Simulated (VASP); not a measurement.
# ZrSeS in VASP: further runs, part 2 of 2

VASP 6.6.1.

**4. Single point, PBE+D3(BJ)**

INCAR

```
SYSTEM = ZrSeS
PREC = Accurate
ENCUT = 400
EDIFF = 1E-6
ISMEAR = 0
SIGMA = 0.02
LREAL = .False.
LASPH = .True.
NELM = 120
ALGO = Normal
ISIF = 2
LWAVE = .False.
LCHARG = .True.
LDIPOL = .True.
IDIPOL = 3
DIPOL = 0.5 0.5 0.501
GGA = PE
IVDW = 12
LELF = .True.
LVHAR = .True.
LVACPOTAV = .True.
NBANDS = 19
GGA_COMPAT = .False.
NELMDL = -8
```

KPOINTS

```
Automatic mesh
0
Gamma
  12 12 1
  0 0 0
```

POSCAR

```
ZrSeS
1.0
    3.7990000000      0.0000000000      0.0000000000
   -1.8995000000      3.2900305090      0.0000000000
    0.0000000000      0.0000000000     32.1059203478
Se Zr S
1 1 1
Direct
    0.3333333333      0.6666666667      0.4508402365
    0.6666666667      0.3333333333      0.5039495580
    0.0000000000      0.0000000000      0.5490775699
```

Potentials or basis: VASP PAW PBE potentials, release 64 (Se, Zr_sv, S).

The run is started by

```bash
$ cat potpaw_PBE.64/Se/POTCAR potpaw_PBE.64/Zr_sv/POTCAR potpaw_PBE.64/S/POTCAR > POTCAR
$ mpirun -np 1 vasp_std > vasp.out
```

OUTCAR:

```text
SYSTEM = ZrSeS
   PREC = Accurate
   ENCUT = 400
   EDIFF = 1E-6
   ISMEAR = 0
   LREAL = .False.
   LASPH = .True.
   NELM = 120
   ISIF = 2
   GGA = PE
   IVDW = 12
   NELMDL = -8
 IVDW          = 12

 ion  position               nearest neighbor table
   1  0.333  0.667  0.451-   2 2.78   2 2.78   2 2.78
   2  0.667  0.333  0.504-   3 2.63   3 2.63   3 2.63   1 2.78   1 2.78   1 2.78
   3  0.000  0.000  0.549-   2 2.63   2 2.63   2 2.63

  LATTYP: Found a hexagonal cell.
 ALAT       =     3.7990000000
 C/A-ratio  =     8.4511503943

  Lattice vectors:

 A1 = (   3.7990000000,   0.0000000000,   0.0000000000)
 A2 = (  -1.8995000000,   3.2900305090,   0.0000000000)
 A3 = (   0.0000000000,   0.0000000000,  32.1059203478)

Analysis of symmetry for initial positions (statically):
=====================================================================
 Subroutine PRICEL returns:
 Original cell was already a primitive cell.

 Routine SETGRP: Setting up the symmetry group for a
 hexagonal supercell.

 Subroutine GETGRP returns: Found  6 space group operations
 (whereof  6 operations were pure point group operations)
 out of a pool of 24 trial point group operations.

The static configuration has the point symmetry C_3v.

Analysis of symmetry for dynamics (positions and initial velocities):
=====================================================================
 Subroutine PRICEL returns:
 Original cell was already a primitive cell.

 Routine SETGRP: Setting up the symmetry group for a
 hexagonal supercell.

 Subroutine GETGRP returns: Found  6 space group operations
 (whereof  6 operations were pure point group operations)
 out of a pool of 24 trial point group operations.

The dynamic configuration has the point symmetry C_3v.

 Subroutine INISYM returns: Found  6 space group operations
 (whereof  6 operations are pure point group operations),
 and found     1 'primitive' translations

----------------------------------------------------------------------------------------

                                     Primitive cell

  volume of cell :     401.2863

  direct lattice vectors                    reciprocal lattice vectors
     3.799000000  0.000000000  0.000000000     0.263227165  0.151974275  0.000000000
    -1.899500000  3.290030509  0.000000000     0.000000000  0.303948549  0.000000000
     0.000000000  0.000000000 32.105920348     0.000000000  0.000000000  0.031146903

  length of vectors
     3.799000000  3.799000000 32.105920348     0.303948549  0.303948549  0.031146903

  position of ions in fractional coordinates (direct lattice)
     0.333333333  0.666666667  0.450840236
     0.666666667  0.333333333  0.503949558
     0.000000000  0.000000000  0.549077570

  ion indices of the primitive-cell ions
   primitive index   ion index
                 1           1
                 2           2
                 3           3

----------------------------------------------------------------------------------------

 KPOINTS: Automatic mesh

Automatic generation of k-mesh.
 Grid dimensions read from file:
 generate k-points for:   12   12    1
[... 23 lines left out ...]
  0.166667 -0.000000  0.000000      6.000000
  0.250000  0.000000  0.000000      6.000000
  0.333333  0.000000  0.000000      6.000000
  0.416667  0.000000  0.000000      6.000000
[... 11 lines left out ...]
  0.333333  0.250000  0.000000     12.000000
  0.333333  0.333333  0.000000      2.000000
   k-points           NKPTS =     19   k-points in BZ     NKDIM =     19   number of bands    NBANDS=     19
   number of dos      NEDOS =    301   number of ions     NIONS =      3
   total plane-waves  NPLWV = 164640
   dimension x,y,z NGX =    28 NGY =   28 NGZ =  210
   dimension x,y,z NGXF=    56 NGYF=   56 NGZF=  420
   ions per type =               1   1   1
   NGX,Y,Z   is equivalent  to a cutoff of  12.25, 12.25, 10.87 a.u.
   NGXF,Y,Z  is equivalent  to a cutoff of  24.51, 24.51, 21.75 a.u.
 SYSTEM =  ZrSeS
   PREC   = accura    normal or accurate (medium, high low for compatibility)
   ISTART =      0    job   : 0-new  1-cont  2-samecut
   ICHARG =      2    charge: 1-file 2-atom 10-const
   ISPIN  =      1    spin polarized calculation?
   LNONCOLLINEAR =      F non collinear calculations
   LSORBIT =      F    spin-orbit coupling
   LASPH  =      T    aspherical Exc in radial PAW
   ENCUT  =  400.0 eV  29.40 Ry    5.42 a.u.   6.20  6.20 52.36*2*pi/ulx,y,z
   NELM   =    120;   NELMIN=  2; NELMDL= -8     # of ELM steps
   EDIFF  = 0.1E-05   stopping-criterion for ELM
   LREAL  =      F    real-space projection
   EDIFFG = 0.1E-04   stopping-criterion for IOM
   NSW    =      0    number of steps for IOM
   IBRION =     -1    ionic relax: 0-MD 1-quasi-New 2-CG
   NFREE  =      0    steps in history (QN), initial steepest desc. (CG)
   ISIF   =      2    stress and relaxation
   ISYM   =      2    0-nonsym 1-usesym 2-fastsym
   POTIM  = 0.5000    time-step for ionic-motion
   TEBEG  =    0.0;   TEEND  =   0.0 temperature during run
   PSTRESS=    0.0 pullay stress
   NELECT =      24.0000    total number of electrons
   NUPDOWN=      -1.0000    fix difference up-down
   EMIN   =  10.00;   EMAX   =-10.00  energy-range for DOS
   EFERMI =   0.00;   METHOD = LEGACY
   ISMEAR =     0;   SIGMA  =   0.02  broadening in eV -4-tet -1-fermi 0-gaus
   EFERMI_NEDOS =   21; number of points for ismear=-14 and -15
   IALGO  =     38    algorithm
   IMIX   =      4    mixing-type and parameters
     AMIX     =   0.40;   BMIX     =  1.00
     AMIX_MAG =   1.60;   BMIX_MAG =  1.00
  volume/ion in A,a.u.               =     133.76       902.67
  Fermi-wavevector in a.u.,A,eV,Ry     =   0.640217  1.209835  5.576724  0.409878
  Thomas-Fermi vector in A             =   1.706151
   LORBIT       =      0    0 simple, 1 ext, 2 COOP (PROOUT), +10 PAW based schemes
   GGA     = PE    functional components
   LHFCALC =     F    Hartree Fock is set to
   AEXX    =    0.0000 exact exchange contribution
   IVDW    =    12    specifies the selected vdW correction
   LEPSILON=     F    determine dielectric tensor
   LRPA    =     F    only Hartree local field effects (RPA)
 non-spin polarized calculation
 Gauss-broadening in eV      SIGMA  =   0.02
  energy-cutoff  :      400.00
  volume of cell :      401.29
 maximum number of plane-waves:      7338
 NGX is ok and might be reduce to    28
   NGX = 13   NGY = 13   NGZ =105

 dipolmoment           0.000000      0.000000      0.000004 electrons x Angstroem

 number of electron      23.9999999 magnetization

 dipolmoment           0.000000      0.000000     -0.000060 electrons x Angstroem

 Free energy of the ion-electron system (eV)
  ---------------------------------------------------
  ext. energy  EPLUGINS =         0.00000000
  ---------------------------------------------------
  free energy    TOTEN  =       -20.42946617 eV

  energy without entropy =      -20.42946617  energy(sigma->0) =      -20.42946617

 E-fermi :  -3.9301     XC(G=0):  -2.1062

 val. band max:       -4.0224670304   @ k =   0.0000   0.0000   0.0000
 cond. band min:      -3.3622039481   @ k =   0.5000   0.0000   0.0000
 fundamental gap:      0.6602630823
 Fermi energy:        -3.9300688314

 k-point     1 :       0.0000    0.0000    0.0000
  band No.  band energies     occupation
      1     -53.5583      2.00000
      2     -31.5473      2.00000
      3     -31.4548      2.00000
      4     -31.4548      2.00000
      5     -16.5557      2.00000
      6     -15.7355      2.00000
[... 395 lines left out ...]
      6     -15.5060      2.00000
[... 11 lines left out ...]
     18       3.3827      0.00000
     19       3.8264      0.00000

------------------------ aborting loop because EDIFF is reached ----------------------------------------

 vacuum level on the upper side and lower side of the slab       (xc-potential included)        -0.141        -0.147

 Edisp (eV)   -0.72747

 E8    (eV) :    -0.3401

  FORCE on cell =-STRESS in cart. coord.  units (eV):
  Direction    XX          YY          ZZ          XY          YZ          ZX
  --------------------------------------------------------------------------------------
  -------------------------------------------------------------------------------------
  Total      -3.13351    -3.13351    -2.91605    -0.00000    -0.00000     0.00000
  in kB     -12.51087   -12.51087   -11.64262    -0.00000    -0.00000     0.00000
  external pressure =      -12.22 kB  Pullay stress =        0.00 kB

 VOLUME and BASIS-vectors are now :
 -----------------------------------------------------------------------------
  energy-cutoff  :      400.00
  volume of cell :      401.29
      direct lattice vectors                 reciprocal lattice vectors
     3.799000000  0.000000000  0.000000000     0.263227165  0.151974275  0.000000000
    -1.899500000  3.290030509  0.000000000     0.000000000  0.303948549  0.000000000
     0.000000000  0.000000000 32.105920348     0.000000000  0.000000000  0.031146903

 POSITION                                       TOTAL-FORCE (eV/Angst)
 -----------------------------------------------------------------------------------
     -0.00000      2.19335     14.47464        -0.000000     -0.000000      0.921009
      1.89950      1.09668     16.17976         0.000000      0.000000     -0.021320
      0.00000      0.00000     17.62864        -0.000000      0.000000     -0.899689
 -----------------------------------------------------------------------------------
    total drift:                               -0.000000      0.000000      0.000446

  FREE ENERGIE OF THE ION-ELECTRON SYSTEM (eV)
  ---------------------------------------------------
  free  energy   TOTEN  =       -21.1569326087 eV

  energy  without entropy=      -21.1569326087  energy(sigma->0) =      -21.15693261

 vacuum level on the upper side and lower side of the slab         1.892         1.893
```

OSZICAR:

```text
N       E                     dE             d eps       ncg     rms          rms(c)
DAV:   1     0.145149955560E+03    0.14515E+03   -0.87664E+03   922   0.730E+02
DAV:   2    -0.258257767328E+01   -0.14773E+03   -0.14361E+03  1028   0.183E+02
DAV:   3    -0.220275376135E+02   -0.19445E+02   -0.19392E+02  1281   0.610E+01
[... 18 lines left out ...]
DAV:  22    -0.204294522120E+02   -0.15835E-04   -0.31315E-07   760   0.173E-03    0.106E-03
DAV:  23    -0.204294585539E+02   -0.63419E-05   -0.74223E-08   659   0.888E-04    0.439E-04
DAV:  24    -0.204294636255E+02   -0.50716E-05   -0.17170E-07   723   0.104E-03    0.139E-04
DAV:  25    -0.204294655412E+02   -0.19157E-05   -0.39357E-08   657   0.547E-04    0.757E-05
DAV:  26    -0.204294661667E+02   -0.62555E-06   -0.12177E-08   612   0.274E-04
   1 F= -.21156933E+02 E0= -.21156933E+02  d E =-.842787E-13
```

Wall time 8.9 min (1 thread of Intel Xeon 8259CL, shared host); peak memory 0.45 GiB.

Results:

* Free energy: -21.1569 eV
* Largest force: 0.921 eV/Å
* Band gap on the k mesh: 0.66 eV (least direct gap 1.24 eV)
* Dispersion energy per atom: -0.242 eV
* Ionisation potential of the upper face: 5.91 eV

Forces on the atoms (eV/Å):
```
Se   0.000  0.000  0.921
Zr   0.000  0.000 -0.021
S    0.000  0.000 -0.900
```

**5. Single point, PBE+D3(BJ)**

INCAR is that of step 4.

KPOINTS is that of step 4.

POSCAR

```
ZrSeS
1.0
    3.7990000000      0.0000000000      0.0000000000
   -1.8995000000      3.2900305090      0.0000000000
    0.0000000000      0.0000000000     32.1059203478
Se Zr S
1 1 1
Direct
    0.3333333333      0.6666666667      0.4475386648
    0.6666666667      0.3333333333      0.5042177948
    0.0000000000      0.0000000000      0.5523791417
```

Potentials or basis: VASP PAW PBE potentials, release 64 (Se, Zr_sv, S).

The run is started by

```bash
$ cat potpaw_PBE.64/Se/POTCAR potpaw_PBE.64/Zr_sv/POTCAR potpaw_PBE.64/S/POTCAR > POTCAR
$ mpirun -np 1 vasp_std > vasp.out
```

OUTCAR:

```text
SYSTEM = ZrSeS
   PREC = Accurate
   ENCUT = 400
   EDIFF = 1E-6
   ISMEAR = 0
   LREAL = .False.
   LASPH = .True.
   NELM = 120
   ISIF = 2
   GGA = PE
   IVDW = 12
   NELMDL = -8
 IVDW          = 12

 ion  position               nearest neighbor table
   1  0.333  0.667  0.448-   2 2.85   2 2.85   2 2.85
   2  0.667  0.333  0.504-   3 2.68   3 2.68   3 2.68   1 2.85   1 2.85   1 2.85
   3  0.000  0.000  0.552-   2 2.68   2 2.68   2 2.68

  LATTYP: Found a hexagonal cell.
 ALAT       =     3.7990000000
 C/A-ratio  =     8.4511503943

  Lattice vectors:

 A1 = (   3.7990000000,   0.0000000000,   0.0000000000)
 A2 = (  -1.8995000000,   3.2900305090,   0.0000000000)
 A3 = (   0.0000000000,   0.0000000000,  32.1059203478)

Analysis of symmetry for initial positions (statically):
=====================================================================
 Subroutine PRICEL returns:
 Original cell was already a primitive cell.

 Routine SETGRP: Setting up the symmetry group for a
 hexagonal supercell.

 Subroutine GETGRP returns: Found  6 space group operations
 (whereof  6 operations were pure point group operations)
 out of a pool of 24 trial point group operations.

The static configuration has the point symmetry C_3v.

Analysis of symmetry for dynamics (positions and initial velocities):
=====================================================================
 Subroutine PRICEL returns:
 Original cell was already a primitive cell.

 Routine SETGRP: Setting up the symmetry group for a
 hexagonal supercell.

 Subroutine GETGRP returns: Found  6 space group operations
 (whereof  6 operations were pure point group operations)
 out of a pool of 24 trial point group operations.

The dynamic configuration has the point symmetry C_3v.

 Subroutine INISYM returns: Found  6 space group operations
 (whereof  6 operations are pure point group operations),
 and found     1 'primitive' translations

[... 112 lines left out ...]
  Fermi-wavevector in a.u.,A,eV,Ry     =   0.640217  1.209835  5.576724  0.409878
  Thomas-Fermi vector in A             =   1.706151
   LORBIT       =      0    0 simple, 1 ext, 2 COOP (PROOUT), +10 PAW based schemes
   GGA     = PE    functional components
   LHFCALC =     F    Hartree Fock is set to
   AEXX    =    0.0000 exact exchange contribution
   IVDW    =    12    specifies the selected vdW correction
   LEPSILON=     F    determine dielectric tensor
   LRPA    =     F    only Hartree local field effects (RPA)
 non-spin polarized calculation
 Gauss-broadening in eV      SIGMA  =   0.02
  energy-cutoff  :      400.00
  volume of cell :      401.29
 maximum number of plane-waves:      7338
 NGX is ok and might be reduce to    28
   NGX = 13   NGY = 13   NGZ =105

 dipolmoment           0.000000      0.000000     -0.006355 electrons x Angstroem

 number of electron      24.0000002 magnetization

 dipolmoment           0.000000      0.000000      0.004490 electrons x Angstroem

 Free energy of the ion-electron system (eV)
  ---------------------------------------------------
  ext. energy  EPLUGINS =         0.00000000
  ---------------------------------------------------
  free energy    TOTEN  =       -20.15609886 eV

  energy without entropy =      -20.15609886  energy(sigma->0) =      -20.15609886

 E-fermi :  -3.8112     XC(G=0):  -2.1481

 val. band max:       -3.8937197704   @ k =   0.0000   0.0000   0.0000
 cond. band min:      -3.5272092975   @ k =   0.5000   0.0000   0.0000
 fundamental gap:      0.3665104729
 Fermi energy:        -3.8112289757

 k-point     1 :       0.0000    0.0000    0.0000
  band No.  band energies     occupation
      1     -53.7076      2.00000
      2     -31.6479      2.00000
      3     -31.5865      2.00000
      4     -31.5865      2.00000
      5     -16.3691      2.00000
      6     -15.7242      2.00000
[... 395 lines left out ...]
      6     -15.3855      2.00000
[... 11 lines left out ...]
     18       2.9339      0.00000
     19       3.5623      0.00000

------------------------ aborting loop because EDIFF is reached ----------------------------------------

 Edisp (eV)   -0.71085

 E8    (eV) :    -0.3321

  FORCE on cell =-STRESS in cart. coord.  units (eV):
  Direction    XX          YY          ZZ          XY          YZ          ZX
  --------------------------------------------------------------------------------------
  -------------------------------------------------------------------------------------
  Total      -4.28519    -4.28519    -6.10673    -0.00000     0.00000     0.00000
  in kB     -17.10905   -17.10905   -24.38175    -0.00000     0.00000     0.00000
  external pressure =      -19.53 kB  Pullay stress =        0.00 kB

 VOLUME and BASIS-vectors are now :
 -----------------------------------------------------------------------------
  energy-cutoff  :      400.00
  volume of cell :      401.29
      direct lattice vectors                 reciprocal lattice vectors
     3.799000000  0.000000000  0.000000000     0.263227165  0.151974275  0.000000000
    -1.899500000  3.290030509  0.000000000     0.000000000  0.303948549  0.000000000
     0.000000000  0.000000000 32.105920348     0.000000000  0.000000000  0.031146903

 POSITION                                       TOTAL-FORCE (eV/Angst)
 -----------------------------------------------------------------------------------
     -0.00000      2.19335     14.36864         0.000000     -0.000000      1.850474
      1.89950      1.09668     16.18838        -0.000000      0.000000     -0.104671
      0.00000      0.00000     17.73464        -0.000000     -0.000000     -1.745803
 -----------------------------------------------------------------------------------
    total drift:                               -0.000000      0.000000     -0.000023

  FREE ENERGIE OF THE ION-ELECTRON SYSTEM (eV)
  ---------------------------------------------------
  free  energy   TOTEN  =       -20.8669514855 eV

  energy  without entropy=      -20.8669514855  energy(sigma->0) =      -20.86695149

 vacuum level on the upper side and lower side of the slab         1.934         1.870
```

stdout:

```text
POSCAR found type information on POSCAR SeZrS
 POSCAR found :  3 types and       3 ions
 scaLAPACK will be used
 LDA part: xc-table for (Slater+PW92), standard interpolation
 POSCAR, INCAR and KPOINTS ok, starting setup
 FFT: planning ... GRIDC
 FFT: planning ... GRID_SOFT
 FFT: planning ... GRID
 WAVECAR not read
 entering main loop
 -----------------------------------------------------------------------------
|                                                                             |
|           W    W    AA    RRRRR   N    N  II  N    N   GGGG   !!!           |
|           W    W   A  A   R    R  NN   N  II  NN   N  G    G  !!!           |
|           W    W  A    A  R    R  N N  N  II  N N  N  G       !!!           |
|           W WW W  AAAAAA  RRRRR   N  N N  II  N  N N  G  GGG   !            |
|           WW  WW  A    A  R   R   N   NN  II  N   NN  G    G                |
|           W    W  A    A  R    R  N    N  II  N    N   GGGG   !!!           |
|                                                                             |
|     Did not find any points to average over, which means that no vacuum     |
|     field-free region was found. Please increase the size of  your cell     |
|     in the dimension of the dipole correction to obtain accurate            |
|     workfunction values.                                                    |
|                                                                             |
 -----------------------------------------------------------------------------
```

Run time: 9 min. Hardware: 1 thread of Intel Xeon 8259CL, shared host; peak memory 0.45 GiB.

What came out:

```yaml
Free_energy: -20.8670 eV
Largest_force: 1.850 eV/Å
Band_gap_on_the_k_mesh: 0.37 eV (least direct gap 1.13 eV)
Dispersion_energy_per_atom: -0.237 eV
```

Forces in eV/Å, atoms in the order of the input:
```
Se   0.000  0.000  1.850
Zr   0.000  0.000 -0.105
S    0.000  0.000 -1.746
```

Levels at points of the mesh, in eV from the valence-band top:
| k point | band 9 | band 10 | band 11 | band 12 | band 13 | band 14 | band 15 | band 16 |
| --- | --- | --- | --- | --- | --- | --- | --- | --- |
| (0.00, 0.00, 0.00) | -2.34 | -1.31 | 0.00 | 0.00 | 1.13 | 1.13 | 1.45 | 3.77 |
| (0.50, 0.00, 0.00) | -2.54 | -2.38 | -1.57 | -0.88 | 0.37 | 2.52 | 2.84 | 4.08 |

**6. Summary**

| cell | gap on the mesh (eV) | largest force (eV/Å) |
| --- | --- | --- |
| as given, atomic positions A | 1.28 | 1.34 |
| as given, atomic positions B | 0.96 | 0.15 |
| as given, atomic positions C | 0.66 | 0.92 |
| as given, atomic positions D | 0.37 | 1.85 |

Alike in all rows: task single point; level PBE+D3(BJ); potentials or basis VASP PAW PBE potentials, release 64 (Se, Zr_sv, S); no spin polarisation; k mesh 12 × 12 × 1; cutoff (eV) 400; smearing gaussian 0.02 eV.

Absolute energies hang on the potentials; compare differences alone.
